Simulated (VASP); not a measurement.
VASP 6.6.1 run: TlBr

INCAR

```
NSW = 0
ISMEAR = 0
ENCUT = 520
SIGMA = 0.01
IBRION = -1
NELM = 120
EDIFF = 1E-7
LWAVE = .FALSE.
NBANDS = 17
LASPH = .TRUE.
LREAL = .FALSE.
NELMIN = 8
PREC = Accurate
LCHARG = .FALSE.
ISIF = 2
GGA = PE
```

KPOINTS

```
KPOINTS created by Atomic Simulation Environment
0
Gamma
6 6 6
0 0 0
```

POSCAR

```
Tl Br
 1.0000000000000000
     0.0000000000000000    3.1362753514000001    3.3016900214999998
     3.3016900214999998    0.0000000000000000    3.3016900214999998
     3.3016900214999998    3.1362753514000001    0.0000000000000000
 Tl  Br
   1   1
Cartesian
  0.0000000000000000  0.0000000000000000  0.0000000000000000
  3.3016900214999998  3.1362753514000001  3.3016900214999998
```

The recommended PBE PAW datasets give the neutral cell 20 valence electrons.

Command

```
mpirun -np 1 vasp_std
```

OSZICAR

```
N       E                     dE             d eps       ncg     rms          rms(c)
DAV:   1     0.982684296868E+02    0.98268E+02   -0.95088E+03  1060   0.101E+03
DAV:   2    -0.155602114028E+01   -0.99824E+02   -0.96535E+02  1275   0.218E+02
DAV:   3    -0.569333822166E+01   -0.41373E+01   -0.41263E+01  1167   0.385E+01
DAV:   4    -0.572172821847E+01   -0.28390E-01   -0.28387E-01  1364   0.372E+00
DAV:   5    -0.572202600706E+01   -0.29779E-03   -0.29779E-03  1288   0.365E-01    0.354E+00
DAV:   6    -0.554400457478E+01    0.17802E+00   -0.33612E-01  1134   0.260E+00    0.203E+00
DAV:   7    -0.553559683713E+01    0.84077E-02   -0.11054E-01  1113   0.135E+00    0.888E-01
DAV:   8    -0.554022829207E+01   -0.46315E-02   -0.13674E-02  1143   0.747E-01    0.150E-01
DAV:   9    -0.554022946002E+01   -0.11680E-05   -0.22151E-03  1178   0.264E-01    0.471E-02
DAV:  10    -0.554039952746E+01   -0.17007E-03   -0.34389E-04  1140   0.946E-02    0.230E-02
DAV:  11    -0.554041878774E+01   -0.19260E-04   -0.63458E-05  1315   0.463E-02    0.738E-03
DAV:  12    -0.554042401824E+01   -0.52305E-05   -0.10922E-05  1098   0.187E-02    0.188E-03
DAV:  13    -0.554042430511E+01   -0.28687E-06   -0.27553E-07  1395   0.331E-03    0.110E-03
DAV:  14    -0.554042452255E+01   -0.21744E-06   -0.32189E-07  1063   0.304E-03    0.316E-04
DAV:  15    -0.554042452711E+01   -0.45625E-08   -0.86159E-09   797   0.482E-04
   1 F= -.55404245E+01 E0= -.55404245E+01  d E =-.211027E-16
```

From OUTCAR

```
k-points           NKPTS =     30   k-points in BZ     NKDIM =     30   number of bands    NBANDS=     17

   NELECT =      20.0000    total number of electrons

   dimension x,y,z NGX =    36 NGY =   36 NGZ =   36
   dimension x,y,z NGXF=    72 NGYF=   72 NGZF=   72

  energy-cutoff  :      520.00
  volume of cell :       68.38
      direct lattice vectors                 reciprocal lattice vectors
     0.000000000  3.136275351  3.301690021    -0.151437596  0.159424777  0.151437596
     3.301690021  0.000000000  3.301690021     0.151437596 -0.159424777  0.151437596
     3.301690021  3.136275351  0.000000000     0.151437596  0.159424777 -0.151437596

 k-points in reciprocal lattice and weights: KPOINTS created by Atomic Simulation Env
   0.00000000  0.00000000  0.00000000       0.005
   0.16666667  0.00000000  0.00000000       0.037
   0.33333333  0.00000000  0.00000000       0.037
   0.50000000  0.00000000  0.00000000       0.019
   0.16666667  0.16666667  0.00000000       0.019
   0.33333333  0.16666667 -0.00000000       0.074
   0.50000000  0.16666667  0.00000000       0.074
  -0.33333333  0.16666667  0.00000000       0.074
   ...

 E-fermi :   2.3597

 k-point     1 :       0.0000    0.0000    0.0000
  band No.  band energies     occupation
      1     -12.0961      2.00000
      2      -7.9409      2.00000
      3      -7.9398      2.00000
      4      -7.9354      2.00000
      5      -7.9354      2.00000
      6      -7.9162      2.00000
      7      -2.1203      2.00000
      8       0.0347      2.00000
      9       0.2587      2.00000
     10       0.2587      2.00000
     11       8.3048      0.00000
     12       8.3048      0.00000
     13       9.1157      0.00000
     14      10.1233      0.00000
     15      10.1233      0.00000
     16      10.3617      0.00000
     17      11.0436      0.00000

 k-point     2 :       0.1667    0.0000    0.0000
  band No.  band energies     occupation
      1     -12.0451      2.00000
      2      -7.9503      2.00000
      3      -7.9401      2.00000
      4      -7.9350      2.00000
      5      -7.9244      2.00000
      6      -7.9237      2.00000
      7      -2.5679      2.00000
      8       0.1912      2.00000
      9       0.2827      2.00000
     10       0.7385      2.00000
     11       6.7875      0.00000
     12       7.4739      0.00000
     13       8.0073      0.00000
     14      10.0302      0.00000
     15      10.6753      0.00000
     16      10.7552      0.00000
     17      12.6404      0.00000

 k-point     3 :       0.3333    0.0000    0.0000
  band No.  band energies     occupation
      1     -11.9390      2.00000
      2      -7.9709      2.00000
      3      -7.9656      2.00000
      4      -7.9408      2.00000
      5      -7.9092      2.00000
      6      -7.9006      2.00000
      7      -3.1893      2.00000
      8       0.3368      2.00000
      9       0.3506      2.00000
     10       1.7032      2.00000
     11       4.9802      0.00000
     12       6.4541      0.00000
     13       6.8044      0.00000
     14      10.3948      0.00000
     15      11.8771      0.00000
     16      11.9413      0.00000
     17      14.2491      0.00000

 ...

  Total        0.8311091      2.2084721      0.8311091      0.0000000      0.0000000      0.0000000
  in kB       19.4738499     51.7470659     19.4738499      0.0000000      0.0000000      0.0000000
  external PRESSURE =      30.2315886 kB  Pullay stress =       0.0000000 kB

 POSITION                                       TOTAL-FORCE (eV/Angst)
 -----------------------------------------------------------------------------------
      0.00000      0.00000      0.00000         0.000000      0.000000      0.000000
      3.30169      3.13628      3.30169         0.000000      0.000000     -0.000000
 -----------------------------------------------------------------------------------
    total drift:                                0.000000      0.000000      0.000000

  FREE ENERGIE OF THE ION-ELECTRON SYSTEM (eV)
  ---------------------------------------------------
  free  energy   TOTEN  =        -5.5404245271 eV

  energy  without entropy=       -5.5404245271  energy(sigma->0) =       -5.54042453
```

It converged. Results: gap between bands v and c on the k mesh 1.80 eV; least direct gap on the k mesh 1.80 eV; pressure 3.0 GPa. Band v is the last that the valence electrons fill when counted band by band, and c is the next.

On sound settings PBE gives a gap of 1.80 eV on its mesh and a pressure of 3.0 GPa for the intended cell.

The run took about 34 s on one core of a shared host (Intel Xeon Platinum 8488C) and held 0.21 GiB at most.
